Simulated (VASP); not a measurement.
# LaSb (R-3m) in VASP: notebook, part 2 of 2

VASP 6.6.1. The steps go on from the part before.

**3. Electric field gradients, PBEsol (equal xy, yz and zx shear strains of +2 %, crystal datasets)**

Contents of INCAR:

```
  ALGO = Normal
  EDIFF = 1E-8
  ENCUT = 520
  GGA = PS
  ISIF = 2
  ISMEAR = -1
  LASPH = T
  LCHARG = F
  LEFG = T
  LREAL = F
  LWAVE = F
  NBANDS = 15
  NELM = 60
  PREC = Accurate
  SIGMA = 0.05
```

Contents of KPOINTS:

```
k-points
0
Gamma
  10 10 10
```

Contents of POSCAR:

```
LaSb
1.0
    0.0649000000      3.2774500000      3.2774500000
    3.2774500000      0.0649000000      3.2774500000
    3.2774500000      3.2774500000      0.0649000000
La Sb
1 1
Direct
    0.0000000000      0.0000000000      0.0000000000
    0.5000000000      0.5000000000      0.5000000000
```

Potentials or basis: VASP PAW PBE potentials, release 64 (La, Sb).

The run is started by

```sh
$ cat potpaw_PBE.64/La/POTCAR potpaw_PBE.64/Sb/POTCAR > POTCAR
$ mpirun -np 1 vasp_std > vasp.out
```

OUTCAR:

```text
EDIFF = 1E-8
   ENCUT = 520
   GGA = PS
   ISIF = 2
   ISMEAR = -1
   LASPH = T
   LREAL = F
   NELM = 60
   PREC = Accurate

 ion  position               nearest neighbor table
   1  0.000  0.000  0.000-   2 3.25   2 3.25   2 3.25   2 3.25   2 3.25   2 3.25
   2  0.500  0.500  0.500-   1 3.25   1 3.25   1 3.25   1 3.25   1 3.25   1 3.25

  LATTYP: Found a trigonal (rhomboedric) cell.
 ALAT       =     4.6354685863
 COS(alpha) =     0.5197000882

  Lattice vectors:

 A1 = (   0.0649000000,   3.2774500000,   3.2774500000)
 A2 = (   3.2774500000,   0.0649000000,   3.2774500000)
 A3 = (   3.2774500000,   3.2774500000,   0.0649000000)

Analysis of symmetry for initial positions (statically):
=====================================================================
 Subroutine PRICEL returns:
 Original cell was already a primitive cell.

 Routine SETGRP: Setting up the symmetry group for a
 trigonal (rhombohedral) supercell.

 Subroutine GETGRP returns: Found 12 space group operations
 (whereof 12 operations were pure point group operations)
 out of a pool of 12 trial point group operations.

The static configuration has the point symmetry D_3d.

Analysis of symmetry for dynamics (positions and initial velocities):
=====================================================================
 Subroutine PRICEL returns:
 Original cell was already a primitive cell.

 Routine SETGRP: Setting up the symmetry group for a
 trigonal (rhombohedral) supercell.

 Subroutine GETGRP returns: Found 12 space group operations
 (whereof 12 operations were pure point group operations)
 out of a pool of 12 trial point group operations.

The dynamic configuration has the point symmetry D_3d.
[... 167 lines left out ...]
     12       8.5468      0.00000
     13       8.5468      0.00000
     14       8.5967      0.00000
[... 401 lines left out ...]
      2      -9.7561      2.00000
      3      -9.6187      2.00000
      4      -9.6143      2.00000
      5      -1.6737      2.00000
      6       4.4696      2.00000
      7       5.8090      2.00000
      8       6.0114      1.99998
      9       6.9239      0.00229
     10       8.7588      0.00000
     11       8.8006      0.00000
     12       8.8163      0.00000
     13       8.8472      0.00000
     14       8.9409      0.00000
     15       9.0915      0.00000

 [... further k-points ...]
[... 5 lines left out ...]
  --------------------------------------------------------------------------------------
  -------------------------------------------------------------------------------------
  Total       -0.4170523     -0.4170523     -0.4170523     -0.1653053     -0.1653053     -0.1653053
  in kB       -9.7803949     -9.7803949     -9.7803949     -3.8766151     -3.8766151     -3.8766151
  external PRESSURE =      -9.7803949 kB  Pullay stress =       0.0000000 kB

 VOLUME and BASIS-vectors are now :
 -----------------------------------------------------------------------------
  energy-cutoff  :      520.00
  volume of cell :       68.32
      direct lattice vectors                 reciprocal lattice vectors
     0.064900000  3.277450000  3.277450000    -0.157165479  0.154113722  0.154113722
     3.277450000  0.064900000  3.277450000     0.154113722 -0.157165479  0.154113722
     3.277450000  3.277450000  0.064900000     0.154113722  0.154113722 -0.157165479

 POSITION                                       TOTAL-FORCE (eV/Angst)
 -----------------------------------------------------------------------------------
      0.00000      0.00000      0.00000        -0.000000      0.000000     -0.000000
      3.30990      3.30990      3.30990         0.000000     -0.000000      0.000000
 -----------------------------------------------------------------------------------
    total drift:                                0.000000      0.000000      0.000000

  FREE ENERGIE OF THE ION-ELECTRON SYSTEM (eV)
  ---------------------------------------------------
  free  energy   TOTEN  =       -12.4044978007 eV

  energy  without entropy=      -12.4025055389  energy(sigma->0) =      -12.40350167

 Electric field gradients (V/A^2)
---------------------------------------------------------------------
 ion       V_xx      V_yy      V_zz      V_xy      V_xz      V_yz
---------------------------------------------------------------------
   1      -0.000    -0.000     0.000    -0.568    -0.568    -0.568
   2      -0.000    -0.000    -0.000    -0.816    -0.816    -0.816
---------------------------------------------------------------------

 Electric field gradients after diagonalization (V/A^2)
 (convention: |V_zz| > |V_xx| > |V_yy|)
----------------------------------------------------------------------
 ion       V_xx      V_yy      V_zz     asymmetry (V_yy - V_xx)/ V_zz
----------------------------------------------------------------------
   1       0.568     0.568    -1.136       0.000
   2       0.816     0.816    -1.632       0.000
----------------------------------------------------------------------

           NMR quadrupolar parameters

 Cq : quadrupolar parameter    Cq=e*Q*V_zz/h
 eta: asymmetry parameters     (V_yy - V_xx)/ V_zz
 Q  : nuclear electric quadrupole moment in mb (millibarn)
----------------------------------------------------------------------
 ion       Cq(MHz)       eta       Q (mb)
----------------------------------------------------------------------
   1      -0.003       0.000       1.000
   2      -0.004       0.000       1.000
----------------------------------------------------------------------
```

stdout:

```text
POSCAR found type information on POSCAR LaSb
 POSCAR found :  2 types and       2 ions
 scaLAPACK will be used
 -----------------------------------------------------------------------------
|                                                                             |
|                                                                             |
|     You enforced a specific xc type in the INCAR file but a different       |
|     I HOPE YOU KNOW WHAT YOU ARE DOING!                                     |
|                                                                             |
 -----------------------------------------------------------------------------

 LDA part: xc-table for (Slater+PW92), standard interpolation
 POSCAR, INCAR and KPOINTS ok, starting setup
 FFT: planning ... GRIDC
 FFT: planning ... GRID_SOFT
 FFT: planning ... GRID
 WAVECAR not read
 entering main loop
ion   1

ion   2
```

It took 1.9 min on 1 thread of Intel Xeon Platinum 8488C (Sapphire Rapids), shared host; peak memory 0.3 GiB.

Results:

```
Free energy            : -12.4045 eV
Pressure               : -1.0 GPa
Band gap on the k mesh : none (metal or under the smearing width)
```

Stress tensor (GPa, compression positive):
```
-0.98 -0.39 -0.39
-0.39 -0.98 -0.39
-0.39 -0.39 -0.98
```

Levels at points of the mesh, in eV from the Fermi level:
| k point | band 5 | band 6 | band 7 | band 8 | band 9 | band 10 | band 11 | band 12 |
| --- | --- | --- | --- | --- | --- | --- | --- | --- |
| (0.00, 0.00, 0.00) | -8.96 | 0.14 | 0.26 | 0.26 | 1.08 | 1.30 | 1.30 | 1.96 |
| (0.50, 0.00, 0.00) | -7.62 | -3.26 | -1.77 | -1.61 | 1.87 | 2.12 | 2.13 | 2.33 |
| (0.50, 0.50, 0.00) | -8.38 | -1.53 | -0.34 | -0.32 | -0.22 | 2.20 | 2.23 | 2.28 |
| (0.50, 0.50, 0.50) | -7.67 | -3.28 | -1.54 | -1.54 | 1.86 | 2.14 | 2.14 | 2.32 |

Electric field gradients, principal values (V/Å²):
| atom | Vxx | Vyy | Vzz |
| --- | --- | --- | --- |
| 1 La | 0.568 | 0.568 | -1.136 |
| 2 Sb | 0.816 | 0.816 | -1.632 |

Caveat: the PAW data sets were made with another functional, which shifts forces and pressure a little.
